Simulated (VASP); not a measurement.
# ZnAg (Pm-3m) in VASP: notebook

One crystal, ZnAg, is run at these levels: r2SCAN; tasks: single point.

All numbers are computed with VASP 6.6.1; they aren't measurements. Logs are shortened: lines on timing, memory, paths and dates and some standing lists are left out, and cuts for length are marked.

## 1. Starting point

The structure is cubic, space group Pm-3m (No. 221). The conventional cell has a = 3.142 Å, b = 3.142 Å, c = 3.142 Å, α = 90.00°, β = 90.00°, γ = 90.00°. Zn (site symmetry m-3m) has 8 Ag at 2.72 Å as nearest neighbours. Around Ag (site symmetry m-3m) lie 8 Zn at 2.72 Å.

The cell comes from a database or a generator and needn't be the stable form of this composition.

## 2. Single point, r2SCAN

Contents of POSCAR:

```
ZnAg
1.0
    3.1423359700      0.0000000000      0.0000000000
    0.0000000000      3.1423359700      0.0000000000
    0.0000000000      0.0000000000      3.1423359700
Zn Ag
1 1
Direct
    0.5000000000      0.5000000000      0.5000000000
    0.0000000000      0.0000000000      0.0000000000
```

Contents of INCAR.step1:

```
ALGO = Normal
EDIFF = 1E-4
ENCUT = 520
GGA = PE
ISMEAR = -1
LASPH = T
LCHARG = F
LREAL = F
LWAVE = T
NBANDS = 18
NELM = 100
PREC = Accurate
SIGMA = 0.05
```

Contents of INCAR.step2:

```
ALGO = Normal
EDIFF = 1E-6
ENCUT = 520
ISIF = 2
ISMEAR = -1
ISTART = 1
LASPH = T
LCHARG = F
LMIXTAU = T
LREAL = F
LWAVE = F
METAGGA = R2SCAN
NBANDS = 18
NELM = 100
PREC = Accurate
SIGMA = 0.05
```

Contents of KPOINTS:

```
k-points
0
Gamma
  12 12 12
```

Potentials or basis: VASP PAW PBE potentials, release 64 (Zn, Ag).

The run is started by

```bash
$ cat potpaw_PBE.64/Zn/POTCAR potpaw_PBE.64/Ag/POTCAR > POTCAR
$ cp INCAR.step1 INCAR
$ mpirun -np 1 vasp_std > vasp.out
$ cp INCAR.step2 INCAR
$ mpirun -np 1 vasp_std > vasp.out
```

OUTCAR:

```text
EDIFF = 1E-6
   ENCUT = 520
   ISIF = 2
   ISMEAR = -1
   ISTART = 1
   LASPH = T
   LREAL = F
   METAGGA = R2SCAN
   NELM = 100
   PREC = Accurate

 ion  position               nearest neighbor table
   1  0.500  0.500  0.500-   2 2.72   2 2.72   2 2.72   2 2.72   2 2.72   2 2.72   2 2.72   2 2.72

   2  0.000  0.000  0.000-   1 2.72   1 2.72   1 2.72   1 2.72   1 2.72   1 2.72   1 2.72   1 2.72

  LATTYP: Found a simple cubic cell.
 ALAT       =     3.1423359700

  Lattice vectors:

 A1 = (   3.1423359700,   0.0000000000,   0.0000000000)
 A2 = (   0.0000000000,   3.1423359700,   0.0000000000)
 A3 = (   0.0000000000,   0.0000000000,   3.1423359700)

Analysis of symmetry for initial positions (statically):
=====================================================================
 Subroutine PRICEL returns:
 Original cell was already a primitive cell.

 Routine SETGRP: Setting up the symmetry group for a
 simple cubic supercell.

 Subroutine GETGRP returns: Found 48 space group operations
 (whereof 48 operations were pure point group operations)
 out of a pool of 48 trial point group operations.

The static configuration has the point symmetry O_h .

Analysis of symmetry for dynamics (positions and initial velocities):
=====================================================================
 Subroutine PRICEL returns:
 Original cell was already a primitive cell.

 Routine SETGRP: Setting up the symmetry group for a
 simple cubic supercell.

 Subroutine GETGRP returns: Found 48 space group operations
 (whereof 48 operations were pure point group operations)
 out of a pool of 48 trial point group operations.

The dynamic configuration has the point symmetry O_h .

 Subroutine INISYM returns: Found 48 space group operations
 (whereof 48 operations are pure point group operations),
 and found     1 'primitive' translations

----------------------------------------------------------------------------------------

                                     Primitive cell

  volume of cell :      31.0283

  direct lattice vectors                    reciprocal lattice vectors
     3.142335970  0.000000000  0.000000000     0.318234590  0.000000000  0.000000000
     0.000000000  3.142335970  0.000000000     0.000000000  0.318234590  0.000000000
     0.000000000  0.000000000  3.142335970     0.000000000  0.000000000  0.318234590

  length of vectors
     3.142335970  3.142335970  3.142335970     0.318234590  0.318234590  0.318234590

  position of ions in fractional coordinates (direct lattice)
     0.500000000  0.500000000  0.500000000
     0.000000000  0.000000000  0.000000000

  ion indices of the primitive-cell ions
   primitive index   ion index
                 1           1
                 2           2

----------------------------------------------------------------------------------------

 KPOINTS: k-points

Automatic generation of k-mesh.
 Grid dimensions read from file:
 generate k-points for:   12   12   12

 Generating k-lattice:

  Cartesian coordinates                     Fractional coordinates (reciprocal lattice)
     0.026519549  0.000000000  0.000000000     0.083333333  0.000000000  0.000000000
     0.000000000  0.026519549  0.000000000     0.000000000  0.083333333  0.000000000
     0.000000000  0.000000000  0.026519549     0.000000000  0.000000000  0.083333333

  Length of vectors
     0.026519549  0.026519549  0.026519549

  Shift w.r.t. Gamma in fractional coordinates (k-lattice)
     0.000000000  0.000000000  0.000000000

 Subroutine IBZKPT returns following result:
 ===========================================

 Found     84 irreducible k-points:

 Following reciprocal coordinates:
            Coordinates               Weight
  0.000000  0.000000  0.000000      1.000000
  0.083333  0.000000  0.000000      6.000000
  0.166667  0.000000  0.000000      6.000000
  0.250000  0.000000  0.000000      6.000000
  0.333333  0.000000  0.000000      6.000000
  0.416667  0.000000  0.000000      6.000000
[... 16 lines left out ...]
  0.333333  0.333333  0.000000     12.000000
  0.416667  0.333333  0.000000     24.000000
 [... further k-points ...]
   k-points           NKPTS =     84   k-points in BZ     NKDIM =     84   number of bands    NBANDS=     18
   number of dos      NEDOS =    301   number of ions     NIONS =      2
   total plane-waves  NPLWV =  13824
   dimension x,y,z NGX =    24 NGY =   24 NGZ =   24
   dimension x,y,z NGXF=    48 NGYF=   48 NGZF=   48
   ions per type =               1   1
   NGX,Y,Z   is equivalent  to a cutoff of  12.70, 12.70, 12.70 a.u.
   NGXF,Y,Z  is equivalent  to a cutoff of  25.39, 25.39, 25.39 a.u.
 SYSTEM =  unknown system
   PREC   = accura    normal or accurate (medium, high low for compatibility)
   ISTART =      1    job   : 0-new  1-cont  2-samecut
   ICHARG =      0    charge: 1-file 2-atom 10-const
   ISPIN  =      1    spin polarized calculation?
   LNONCOLLINEAR =      F non collinear calculations
   LSORBIT =      F    spin-orbit coupling
   LASPH  =      T    aspherical Exc in radial PAW
   ENCUT  =  520.0 eV  38.22 Ry    6.18 a.u.   5.84  5.84  5.84*2*pi/ulx,y,z
   NELM   =    100;   NELMIN=  2; NELMDL=  0     # of ELM steps
   EDIFF  = 0.1E-05   stopping-criterion for ELM
   LREAL  =      F    real-space projection
   EDIFFG = 0.1E-04   stopping-criterion for IOM
   NSW    =      0    number of steps for IOM
   IBRION =     -1    ionic relax: 0-MD 1-quasi-New 2-CG
   NFREE  =      0    steps in history (QN), initial steepest desc. (CG)
   ISIF   =      2    stress and relaxation
   ISYM   =      2    0-nonsym 1-usesym 2-fastsym
   POTIM  = 0.5000    time-step for ionic-motion
   TEBEG  =    0.0;   TEEND  =   0.0 temperature during run
   PSTRESS=    0.0 pullay stress
   NELECT =      23.0000    total number of electrons
   NUPDOWN=      -1.0000    fix difference up-down
   EMIN   =  10.00;   EMAX   =-10.00  energy-range for DOS
   EFERMI =   0.00;   METHOD = LEGACY
   ISMEAR =    -1;   SIGMA  =   0.05  broadening in eV -4-tet -1-fermi 0-gaus
   EFERMI_NEDOS =   21; number of points for ismear=-14 and -15
   IALGO  =     38    algorithm
   IMIX   =      4    mixing-type and parameters
     AMIX     =   0.40;   BMIX     =  1.00
     AMIX_MAG =   1.60;   BMIX_MAG =  1.00
  volume/ion in A,a.u.               =      15.51       104.69
  Fermi-wavevector in a.u.,A,eV,Ry     =   1.481602  2.799821 29.866745  2.195144
  Thomas-Fermi vector in A             =   2.595492
   LORBIT       =      0    0 simple, 1 ext, 2 COOP (PROOUT), +10 PAW based schemes
   METAGGA = R2SCAN    functional components
   LHFCALC =     F    Hartree Fock is set to
   AEXX    =    0.0000 exact exchange contribution
   IVDW    =     0    specifies the selected vdW correction
   LEPSILON=     F    determine dielectric tensor
   LRPA    =     F    only Hartree local field effects (RPA)
 non-spin polarized calculation
  energy-cutoff  :      520.00
  volume of cell :       31.03
 maximum number of plane-waves:       860
 NGX is ok and might be reduce to    24
   NGX = 11   NGY = 11   NGZ = 11

 number of electron      23.0000001 magnetization

 Free energy of the ion-electron system (eV)
  ---------------------------------------------------
  ext. energy  EPLUGINS =         0.00000000
  ---------------------------------------------------
  free energy    TOTEN  =       -30.32107917 eV

  energy without entropy =      -30.31770348  energy(sigma->0) =      -30.31939133

 E-fermi :   6.3723     XC(G=0): -13.1547

 val. band max:        6.3376511414   @ k =   0.5000   0.4167   0.2500
 cond. band min:       6.3769277825   @ k =   0.5000   0.3333   0.3333
 fundamental gap:      0.0392766411
 Fermi energy:         6.3723334463

 k-point     1 :       0.0000    0.0000    0.0000
  band No.  band energies     occupation
      1      -3.5071      2.00000
      2      -1.9349      2.00000
      3      -1.9349      2.00000
      4      -1.2925      2.00000
      5      -1.2925      2.00000
      6      -1.2925      2.00000
[... 10 lines left out ...]
     17      17.8213      0.00000
     18      26.6179      0.00000

 k-point     2 :       0.0833    0.0000    0.0000
  band No.  band energies     occupation
      1      -3.3864      2.00000
      2      -1.9119      2.00000
      3      -1.9022      2.00000
      4      -1.2946      2.00000
      5      -1.2946      2.00000
      6      -1.2832      2.00000
[... 10 lines left out ...]
     17      18.9168      0.00000
     18      26.0506      0.00000

 k-point     3 :       0.1667    0.0000    0.0000
  band No.  band energies     occupation
      1      -3.0324      2.00000
      2      -1.8471      2.00000
      3      -1.8108      2.00000
      4      -1.2999      2.00000
      5      -1.2999      2.00000
      6      -1.2578      2.00000
[... 10 lines left out ...]
     17      21.3621      0.00000
     18      24.9629      0.00000

 k-point     4 :       0.2500    0.0000    0.0000
  band No.  band energies     occupation
      1      -2.4790      2.00000
      2      -1.7534      2.00000
      3      -1.6715      2.00000
      4      -1.3058      2.00000
      5      -1.3058      2.00000
      6      -1.2223      2.00000
[... 10 lines left out ...]
     17      23.5100      0.00000
     18      23.5100      0.00000

 k-point     5 :       0.3333    0.0000    0.0000
  band No.  band energies     occupation
      1      -1.8803      2.00000
      2      -1.6525      2.00000
      3      -1.4128      2.00000
      4      -1.3099      2.00000
      5      -1.3099      2.00000
      6      -1.1860      2.00000
[... 10 lines left out ...]
     17      21.6062      0.00000
     18      21.6062      0.00000

 k-point     6 :       0.4167    0.0000    0.0000
  band No.  band energies     occupation
      1      -1.6328      2.00000
      2      -1.5729      2.00000
      3      -1.3117      2.00000
      4      -1.3117      2.00000
      5      -1.1588      2.00000
      6      -0.8057      2.00000
[... 10 lines left out ...]
     17      19.7877      0.00000
     18      19.7877      0.00000

 k-point     7 :       0.5000    0.0000    0.0000
  band No.  band energies     occupation
      1      -1.5827      2.00000
      2      -1.5423      2.00000
      3      -1.3121      2.00000
      4      -1.3121      2.00000
      5      -1.1487      2.00000
      6      -0.4274      2.00000
[... 10 lines left out ...]
     17      18.4457      0.00000
     18      19.0638      0.00000

 k-point     8 :       0.0833    0.0833    0.0000
  band No.  band energies     occupation
      1      -3.2678      2.00000
      2      -1.8860      2.00000
      3      -1.8742      2.00000
      4      -1.3108      2.00000
      5      -1.2964      2.00000
      6      -1.2630      2.00000
[... 10 lines left out ...]
     17      19.0315      0.00000
     18      25.0582      0.00000
[... 229 lines left out ...]
     17      23.0233      0.00000
     18      23.3824      0.00000

 k-point    20 :       0.3333    0.2500    0.0000
  band No.  band energies     occupation
      1      -1.8392      2.00000
      2      -1.6737      2.00000
      3      -1.4647      2.00000
      4      -1.3514      2.00000
      5      -1.2998      2.00000
      6      -0.5609      2.00000
[... 10 lines left out ...]
     17      22.0964      0.00000
     18      22.1567      0.00000

 k-point    21 :       0.4167    0.2500    0.0000
  band No.  band energies     occupation
      1      -1.7850      2.00000
      2      -1.6958      2.00000
      3      -1.4664      2.00000
      4      -1.3614      2.00000
      5      -1.2808      2.00000
      6      -0.1754      2.00000
[... 10 lines left out ...]
     17      20.7225      0.00000
     18      21.4268      0.00000

 k-point    22 :       0.5000    0.2500    0.0000
  band No.  band energies     occupation
      1      -1.7565      2.00000
      2      -1.7183      2.00000
      3      -1.4548      2.00000
      4      -1.3967      2.00000
      5      -1.2575      2.00000
      6      -0.0289      2.00000
[... 10 lines left out ...]
     17      19.9714      0.00000
     18      21.1261      0.00000

 k-point    23 :       0.3333    0.3333    0.0000
  band No.  band energies     occupation
      1      -1.8673      2.00000
      2      -1.7411      2.00000
      3      -1.5144      2.00000
      4      -1.3818      2.00000
      5      -1.2236      2.00000
      6      -0.3017      2.00000
[... 10 lines left out ...]
     17      21.6055      0.00000
     18      21.9543      0.00000

 k-point    24 :       0.4167    0.3333    0.0000
  band No.  band energies     occupation
      1      -1.8779      2.00000
      2      -1.8063      2.00000
      3      -1.5337      2.00000
      4      -1.4577      2.00000
      5      -1.1419      2.00000
      6      -0.1791      2.00000
[... 10 lines left out ...]
     17      21.0533      0.00000
     18      21.3943      0.00000

 [... further k-points ...]

------------------------ aborting loop because EDIFF is reached ----------------------------------------

  FORCE on cell =-STRESS in cart. coord.  units (eV):
  Direction    XX          YY          ZZ          XY          YZ          ZX
  --------------------------------------------------------------------------------------
  -------------------------------------------------------------------------------------
  Total        0.0383231      0.0383231      0.0383231      0.0000000      0.0000000     -0.0000000
  in kB        1.9788535      1.9788535      1.9788535      0.0000000      0.0000000     -0.0000000
  external PRESSURE =       1.9788535 kB  Pullay stress =       0.0000000 kB

 VOLUME and BASIS-vectors are now :
 -----------------------------------------------------------------------------
  energy-cutoff  :      520.00
  volume of cell :       31.03
      direct lattice vectors                 reciprocal lattice vectors
     3.142335970  0.000000000  0.000000000     0.318234590  0.000000000  0.000000000
     0.000000000  3.142335970  0.000000000     0.000000000  0.318234590  0.000000000
     0.000000000  0.000000000  3.142335970     0.000000000  0.000000000  0.318234590

 POSITION                                       TOTAL-FORCE (eV/Angst)
 -----------------------------------------------------------------------------------
      1.57117      1.57117      1.57117         0.000000      0.000000      0.000000
      0.00000      0.00000      0.00000         0.000000      0.000000      0.000000
 -----------------------------------------------------------------------------------
    total drift:                                0.000000      0.000000     -0.000000

  FREE ENERGIE OF THE ION-ELECTRON SYSTEM (eV)
  ---------------------------------------------------
  free  energy   TOTEN  =       -30.3210791677 eV

  energy  without entropy=      -30.3177034825  energy(sigma->0) =      -30.31939133
```

Wall time 54 s (1 thread of Intel Xeon Platinum 8559C (Emerald Rapids), shared host); peak memory 0.17 GiB.

Results:

```
Free energy            : -30.3211 eV
Pressure               : 0.2 GPa
Band gap on the k mesh : none (metal or under the smearing width)
```

Levels at points of the mesh, in eV from the Fermi level:
```
           k point  band 9  band 10  band 11  band 12  band 13  band 14
(0.00, 0.00, 0.00)   -4.57    -4.57    -4.57     5.75     5.75     5.75
(0.50, 0.00, 0.00)   -5.42    -5.36    -4.71    -2.74    11.18    11.18
(0.50, 0.50, 0.00)   -4.78    -4.21    -1.69    -1.69     1.64     2.47
(0.50, 0.50, 0.50)   -4.18    -4.18     2.13     4.36     4.36     4.36
```

Caveat: the PAW data sets were made with another functional, which shifts forces and pressure a little.

## 3. Single point, r2SCAN (volume scaled by 0.97)

Contents of POSCAR:

```
ZnAg
1.0
    3.1105930324      0.0000000000      0.0000000000
    0.0000000000      3.1105930324      0.0000000000
    0.0000000000      0.0000000000      3.1105930324
Zn Ag
1 1
Direct
    0.5000000000      0.5000000000      0.5000000000
    0.0000000000      0.0000000000      0.0000000000
```

Contents of INCAR.step1:

```
SYSTEM = ZnAg
  PREC = Accurate
  ENCUT = 520
  ISMEAR = -1
  SIGMA = 0.05
  LREAL = .False.
  LASPH = .True.
  NELM = 100
  NBANDS = 18
  GGA = PE
  ALGO = Normal
  EDIFF = 1E-4
  LWAVE = .True.
  LCHARG = .False.
```

Contents of INCAR.step2:

```
SYSTEM = ZnAg
  PREC = Accurate
  ENCUT = 520
  EDIFF = 1E-6
  ISMEAR = -1
  SIGMA = 0.05
  LREAL = .False.
  LASPH = .True.
  NELM = 100
  ALGO = Normal
  ISIF = 2
  LWAVE = .False.
  LCHARG = .True.
  METAGGA = R2SCAN
  LMIXTAU = .True.
  LELF = .True.
  LVHAR = .True.
  NBANDS = 18
  ISTART = 1
```

Contents of KPOINTS:

```
regular mesh
0
Gamma
  12 12 12
  0 0 0
```

Potentials or basis: VASP PAW PBE potentials, release 64 (Zn, Ag).

The run is started by

```bash
$ cat potpaw_PBE.64/Zn/POTCAR potpaw_PBE.64/Ag/POTCAR > POTCAR
$ cp INCAR.step1 INCAR
$ mpirun -np 1 vasp_std > vasp.out
$ cp INCAR.step2 INCAR
$ mpirun -np 1 vasp_std > vasp.out
```

It took 55 s on 1 thread of Intel Xeon Platinum 8559C (Emerald Rapids), shared host; peak memory 0.18 GiB.

It converged, with:

```yaml
Free_energy: -30.3099 eV
Pressure: 3.8 GPa
Band_gap_on_the_k_mesh: none (metal or under the smearing width)
```

Levels at points of the mesh, in eV from the Fermi level:
```csv
k point,band 8,band 9,band 10,band 11,band 12,band 13,band 14,band 15
"(0.00, 0.00, 0.00)",-5.87,-4.63,-4.63,-4.63,5.83,5.83,5.83,11.66
"(0.50, 0.00, 0.00)",-5.53,-5.53,-5.45,-4.78,-2.75,11.39,11.45,11.45
"(0.50, 0.50, 0.00)",-4.84,-4.84,-4.26,-1.80,-1.80,1.81,2.59,11.81
"(0.50, 0.50, 0.50)",-6.75,-4.22,-4.22,2.27,4.41,4.41,4.41,5.06
```

Caveat: the PAW data sets were made with another functional, which shifts forces and pressure a little.
